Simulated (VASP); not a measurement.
**LiMg: single point with PBEsol**

The system is LiMg.

```xyz
2
Lattice="3.2725 0.0000 0.0000 0.0000 3.2725 0.0000 0.0000 0.0000 3.7857" Properties=species:S:1:pos:R:3 pbc="T T T"
Li    0.0000    0.0000    0.0000
Mg    1.6363    1.6363    1.8928
```

The cell comes from a database or a generator and needn't be the stable form of this composition.

* Program: VASP 6.6.1
* Task: single point
* Functional: PBEsol
* Potentials or basis: VASP PAW PBE potentials, release 64 (Li_sv, Mg)
* Cutoff: 520 eV
* k mesh: 16 × 16 × 16
* Occupations: gaussian, width 0.15 eV
* Spin: no spin polarisation
* Dipole correction: no
* Further INCAR settings: ALGO = Fast; EDIFF = 1e-07; NBANDS = 10

- Band gap on the k mesh: none (metal or under the smearing width)

Levels at points of the mesh, in eV from the Fermi level:
```csv
k point,band 1,band 2,band 3,band 4,band 5,band 6,band 7,band 8
"(0.00, 0.00, 0.00)",-45.52,-5.57,2.95,4.75,6.26,6.26,6.74,11.91
"(0.50, 0.00, 0.00)",-45.51,-2.97,-1.81,5.73,6.71,7.39,8.78,9.23
"(0.50, 0.50, 0.00)",-45.51,-0.08,-0.08,1.17,2.50,8.69,9.72,9.72
"(0.00, 0.00, 0.50)",-45.52,-3.97,-2.32,8.16,8.16,8.41,9.19,9.19
"(0.50, 0.00, 0.50)",-45.51,-0.88,-0.64,-0.08,2.00,10.75,12.03,12.22
"(0.50, 0.50, 0.50)",-45.51,2.35,2.35,2.40,2.44,2.44,3.09,4.61
```

Run time: 68 s on 1 thread of AMD EPYC 9R45 96-Core Processor (Zen 5) (shared host), peak memory 0.25 GiB.
